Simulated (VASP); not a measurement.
# SnI3 (Pm-3m) in VASP: single point with r2SCAN

Aim: the single point of SnI3 with r2SCAN.

Everything below comes from runs of VASP 6.6.1. Logs are shortened: lines on timing, memory, paths and dates and some standing lists are left out, and cuts for length are marked.

## (1) The cell of the first run

The structure is cubic, space group Pm-3m (No. 221). The conventional cell has a = 6.015 Å, b = 6.015 Å, c = 6.015 Å, α = 90.00°, β = 90.00°, γ = 90.00°. Sn (site symmetry m-3m) has 6 I at 3.01 Å within 4.0 Å. Within 4.0 Å of I (site symmetry 4/mmm) lie 2 Sn at 3.01 Å.

## (2) Single point, r2SCAN, collinear spin

Contents of POSCAR:

```
SnI3
1.0
    6.0151880000      0.0000000000      0.0000000000
    0.0000000000      6.0151880000      0.0000000000
    0.0000000000      0.0000000000      6.0151880000
Sn I
1 3
Direct
    0.0000000000      0.0000000000      0.0000000000
    0.5000000000      0.0000000000      0.0000000000
    0.0000000000      0.0000000000      0.5000000000
    0.0000000000      0.5000000000      0.0000000000
```

Contents of INCAR.step1:

```
PREC = Accurate
ENCUT = 520
ISMEAR = 1
SIGMA = 0.05
LREAL = F
LASPH = T
NELM = 150
ISPIN = 2
MAGMOM = 0.04 0.07 0.07 0.07
NBANDS = 30
GGA = PE
ALGO = Normal
EDIFF = 1E-4
LWAVE = T
LCHARG = F
```

Contents of INCAR.step2:

```
PREC = Accurate
ENCUT = 520
EDIFF = 1E-6
ISMEAR = 1
SIGMA = 0.05
LREAL = F
LASPH = T
NELM = 150
ALGO = Normal
ISIF = 2
LWAVE = F
LCHARG = F
ISPIN = 2
MAGMOM = 0.04 0.07 0.07 0.07
LORBIT = 11
METAGGA = R2SCAN
LMIXTAU = T
NBANDS = 30
ISTART = 1
```

Contents of KPOINTS:

```
Automatic mesh
0
Gamma
  5 5 5
```

Potentials or basis: VASP PAW PBE potentials, release 64 (Sn_d, I).

Started as:

```console
$ cat potpaw_PBE.64/Sn_d/POTCAR potpaw_PBE.64/I/POTCAR > POTCAR
$ cp INCAR.step1 INCAR
$ mpirun -np 1 vasp_std > vasp.out
$ cp INCAR.step2 INCAR
$ mpirun -np 1 vasp_std > vasp.out
```

OUTCAR:

```text
PREC = Accurate
   ENCUT = 520
   EDIFF = 1E-6
   ISMEAR = 1
   LREAL = F
   LASPH = T
   NELM = 150
   ISIF = 2
   ISPIN = 2
   LORBIT = 11
   METAGGA = R2SCAN
   ISTART = 1

 ion  position               nearest neighbor table
   1  0.000  0.000  0.000-   2 3.01   3 3.01   4 3.01   3 3.01   4 3.01   2 3.01
   2  0.500  0.000  0.000-   1 3.01   1 3.01
   3  0.000  0.000  0.500-   1 3.01   1 3.01
   4  0.000  0.500  0.000-   1 3.01   1 3.01

  LATTYP: Found a simple cubic cell.
 ALAT       =     6.0151880000

  Lattice vectors:

 A1 = (   6.0151880000,   0.0000000000,   0.0000000000)
 A2 = (   0.0000000000,   6.0151880000,   0.0000000000)
 A3 = (   0.0000000000,   0.0000000000,   6.0151880000)

Analysis of symmetry for initial positions (statically):
=====================================================================
 Subroutine PRICEL returns:
 Original cell was already a primitive cell.

 Routine SETGRP: Setting up the symmetry group for a
 simple cubic supercell.

 Subroutine GETGRP returns: Found 48 space group operations
 (whereof 48 operations were pure point group operations)
 out of a pool of 48 trial point group operations.

The static configuration has the point symmetry O_h .

Analysis of symmetry for dynamics (positions and initial velocities):
=====================================================================
 Subroutine PRICEL returns:
 Original cell was already a primitive cell.

 Routine SETGRP: Setting up the symmetry group for a
 simple cubic supercell.

 Subroutine GETGRP returns: Found 48 space group operations
 (whereof 48 operations were pure point group operations)
 out of a pool of 48 trial point group operations.

The dynamic configuration has the point symmetry O_h .

Analysis of structural, dynamic, and magnetic symmetry:
=====================================================================
 Subroutine PRICEL returns:
 Original cell was already a primitive cell.

 Routine SETGRP: Setting up the symmetry group for a
 simple cubic supercell.

 Subroutine GETGRP returns: Found 48 space group operations
 (whereof 48 operations were pure point group operations)
 out of a pool of 48 trial point group operations.

The overall configuration has the point symmetry O_h .

 Subroutine INISYM returns: Found 48 space group operations
 (whereof 48 operations are pure point group operations),
 and found     1 'primitive' translations

----------------------------------------------------------------------------------------

                                     Primitive cell

  volume of cell :     217.6445

  direct lattice vectors                    reciprocal lattice vectors
     6.015188000  0.000000000  0.000000000     0.166245843  0.000000000  0.000000000
     0.000000000  6.015188000  0.000000000     0.000000000  0.166245843  0.000000000
     0.000000000  0.000000000  6.015188000     0.000000000  0.000000000  0.166245843

  length of vectors
     6.015188000  6.015188000  6.015188000     0.166245843  0.166245843  0.166245843

  position of ions in fractional coordinates (direct lattice)
     0.000000000  0.000000000  0.000000000
     0.500000000  0.000000000  0.000000000
     0.000000000  0.000000000  0.500000000
     0.000000000  0.500000000  0.000000000

  ion indices of the primitive-cell ions
   primitive index   ion index
                 1           1
                 2           2
                 3           3
                 4           4

----------------------------------------------------------------------------------------

 KPOINTS: Automatic mesh

Automatic generation of k-mesh.
 Grid dimensions read from file:
 generate k-points for:    5    5    5

 Generating k-lattice:

  Cartesian coordinates                     Fractional coordinates (reciprocal lattice)
     0.033249169  0.000000000  0.000000000     0.200000000  0.000000000  0.000000000
     0.000000000  0.033249169  0.000000000     0.000000000  0.200000000  0.000000000
     0.000000000  0.000000000  0.033249169     0.000000000  0.000000000  0.200000000

  Length of vectors
     0.033249169  0.033249169  0.033249169

  Shift w.r.t. Gamma in fractional coordinates (k-lattice)
     0.000000000  0.000000000  0.000000000

 Subroutine IBZKPT returns following result:
 ===========================================

 Found     10 irreducible k-points:

 Following reciprocal coordinates:
            Coordinates               Weight
  0.000000  0.000000  0.000000      1.000000
  0.200000  0.000000  0.000000      6.000000
  0.400000  0.000000  0.000000      6.000000
  0.200000  0.200000  0.000000     12.000000
  0.400000  0.200000  0.000000     24.000000
  0.400000  0.400000  0.000000     12.000000
  0.200000  0.200000  0.200000      8.000000
  0.400000  0.200000  0.200000     24.000000
  0.400000  0.400000  0.200000     24.000000
  0.400000  0.400000  0.400000      8.000000
   k-points           NKPTS =     10   k-points in BZ     NKDIM =     10   number of bands    NBANDS=     30
   number of dos      NEDOS =    301   number of ions     NIONS =      4
   total plane-waves  NPLWV = 110592
   dimension x,y,z NGX =    48 NGY =   48 NGZ =   48
   dimension x,y,z NGXF=    96 NGYF=   96 NGZF=   96
   ions per type =               1   3
   NGX,Y,Z   is equivalent  to a cutoff of  13.27, 13.27, 13.27 a.u.
   NGXF,Y,Z  is equivalent  to a cutoff of  26.53, 26.53, 26.53 a.u.
 SYSTEM =  unknown system
   PREC   = accura    normal or accurate (medium, high low for compatibility)
   ISTART =      1    job   : 0-new  1-cont  2-samecut
   ICHARG =      0    charge: 1-file 2-atom 10-const
   ISPIN  =      2    spin polarized calculation?
   LNONCOLLINEAR =      F non collinear calculations
   LSORBIT =      F    spin-orbit coupling
   LASPH  =      T    aspherical Exc in radial PAW
   ENCUT  =  520.0 eV  38.22 Ry    6.18 a.u.  11.18 11.18 11.18*2*pi/ulx,y,z
   NELM   =    150;   NELMIN=  2; NELMDL=  0     # of ELM steps
   EDIFF  = 0.1E-05   stopping-criterion for ELM
   LREAL  =      F    real-space projection
   EDIFFG = 0.1E-04   stopping-criterion for IOM
   NSW    =      0    number of steps for IOM
   IBRION =     -1    ionic relax: 0-MD 1-quasi-New 2-CG
   NFREE  =      0    steps in history (QN), initial steepest desc. (CG)
   ISIF   =      2    stress and relaxation
   ISYM   =      2    0-nonsym 1-usesym 2-fastsym
   POTIM  = 0.5000    time-step for ionic-motion
   TEBEG  =    0.0;   TEEND  =   0.0 temperature during run
   PSTRESS=    0.0 pullay stress
   NELECT =      35.0000    total number of electrons
   NUPDOWN=      -1.0000    fix difference up-down
   EMIN   =  10.00;   EMAX   =-10.00  energy-range for DOS
   EFERMI =   0.00;   METHOD = LEGACY
   ISMEAR =     1;   SIGMA  =   0.05  broadening in eV -4-tet -1-fermi 0-gaus
   EFERMI_NEDOS =   21; number of points for ismear=-14 and -15
   IALGO  =     38    algorithm
   IMIX   =      4    mixing-type and parameters
     AMIX     =   0.40;   BMIX     =  1.00
     AMIX_MAG =   1.60;   BMIX_MAG =  1.00
  volume/ion in A,a.u.               =      54.41       367.18
  Fermi-wavevector in a.u.,A,eV,Ry     =   0.890256  1.682340 10.783379  0.792556
  Thomas-Fermi vector in A             =   2.011923
   LORBIT       =     11    0 simple, 1 ext, 2 COOP (PROOUT), +10 PAW based schemes
   METAGGA = R2SCAN    functional components
   LHFCALC =     F    Hartree Fock is set to
   AEXX    =    0.0000 exact exchange contribution
   IVDW    =     0    specifies the selected vdW correction
   LEPSILON=     F    determine dielectric tensor
   LRPA    =     F    only Hartree local field effects (RPA)
 spin polarized calculation
 Methfessel and Paxton  Order N= 1 SIGMA  =   0.05
  energy-cutoff  :      520.00
  volume of cell :      217.64
 maximum number of plane-waves:      5887
 NGX is ok and might be reduce to    48
   NGX = 23   NGY = 23   NGZ = 23

 number of electron      35.0000008 magnetization       0.3231773

 Free energy of the ion-electron system (eV)
  ---------------------------------------------------
  ext. energy  EPLUGINS =         0.00000000
  ---------------------------------------------------
  free energy    TOTEN  =       -99.38358627 eV

  energy without entropy =      -99.38186313  energy(sigma->0) =      -99.38301189

 E-fermi :  -0.0726     XC(G=0):  -6.9907

 val. band max:       -0.0859304791   @ k =   0.4000   0.4000   0.2000
 cond. band min:      -0.0584778169   @ k =   0.4000   0.4000   0.4000
 fundamental gap:      0.0274526622
 Fermi energy:        -0.0725654826

 spin component 1

 k-point     1 :       0.0000    0.0000    0.0000
  band No.  band energies     occupation
      1     -22.1424      1.00000
      2     -22.1424      1.00000
      3     -22.0934      1.00000
      4     -22.0934      1.00000
      5     -22.0934      1.00000
      6     -12.6232      1.00000
[... 287 lines left out ...]
      6     -11.9870      1.00000
[... 21 lines left out ...]
     28       9.4565      0.00000
     29       9.9883      0.00000
 Fermi energy:        -0.0725654826

 spin component 2

 k-point     1 :       0.0000    0.0000    0.0000
  band No.  band energies     occupation
      1     -22.1259      1.00000
      2     -22.1259      1.00000
      3     -22.0780      1.00000
      4     -22.0780      1.00000
      5     -22.0780      1.00000
      6     -12.5461      1.00000
[... 287 lines left out ...]
      6     -11.9043      1.00000
[... 21 lines left out ...]
     28       9.4963      0.00000
     29      10.0164      0.00000
 [bands above 29 left out]

------------------------ aborting loop because EDIFF is reached ----------------------------------------

  FORCE on cell =-STRESS in cart. coord.  units (eV):
  Direction    XX          YY          ZZ          XY          YZ          ZX
  --------------------------------------------------------------------------------------
  -------------------------------------------------------------------------------------
  Total       -0.4734937     -0.4734937     -0.4734937     -0.0000000     -0.0000000      0.0000000
  in kB       -3.4855971     -3.4855971     -3.4855971     -0.0000000     -0.0000000      0.0000000
  external PRESSURE =      -3.4855971 kB  Pullay stress =       0.0000000 kB

 VOLUME and BASIS-vectors are now :
 -----------------------------------------------------------------------------
  energy-cutoff  :      520.00
  volume of cell :      217.64
      direct lattice vectors                 reciprocal lattice vectors
     6.015188000  0.000000000  0.000000000     0.166245843  0.000000000  0.000000000
     0.000000000  6.015188000  0.000000000     0.000000000  0.166245843  0.000000000
     0.000000000  0.000000000  6.015188000     0.000000000  0.000000000  0.166245843

 POSITION                                       TOTAL-FORCE (eV/Angst)
 -----------------------------------------------------------------------------------
      0.00000      0.00000      0.00000         0.000000      0.000000      0.000000
      3.00759      0.00000      0.00000         0.000000      0.000000      0.000000
      0.00000      0.00000      3.00759         0.000000      0.000000      0.000000
      0.00000      3.00759      0.00000         0.000000      0.000000      0.000000
 -----------------------------------------------------------------------------------
    total drift:                                0.000000      0.000000      0.000000

  FREE ENERGIE OF THE ION-ELECTRON SYSTEM (eV)
  ---------------------------------------------------
  free  energy   TOTEN  =       -99.3835862680 eV

  energy  without entropy=      -99.3818631253  energy(sigma->0) =      -99.38301189

 total charge

# of ion       s       p       d       tot
------------------------------------------
    1        1.232   0.740  10.011  11.983
    2        1.517   2.786   0.013   4.315
    3        1.517   2.786   0.013   4.315
    4        1.517   2.786   0.013   4.315
--------------------------------------------------
tot          5.782   9.099  10.048  24.929

 magnetization (x)

# of ion       s       p       d       tot
------------------------------------------
    1        0.028   0.008   0.002   0.038
    2        0.002   0.059   0.001   0.061
    3        0.002   0.059   0.001   0.061
    4        0.002   0.059   0.001   0.061
--------------------------------------------------
tot          0.033   0.185   0.004   0.222
```

Wall time 12 min (1 thread of Intel Xeon 8259CL, shared host); peak memory 0.51 GiB.

Results:

* Free energy: -99.3836 eV
* Pressure: -0.3 GPa
* Net moment: 0.32 μB per cell
* Site moments: Sn +0.04; I +0.06 μB
* Valence electrons inside the program's atomic spheres: Sn 11.98; I 4.32

Caveat: a moment this small can come from the mesh or the smearing; the PAW data sets were made with another functional, which shifts forces and pressure a little; spin-orbit coupling is left out, which moves the levels of the heavy elements.
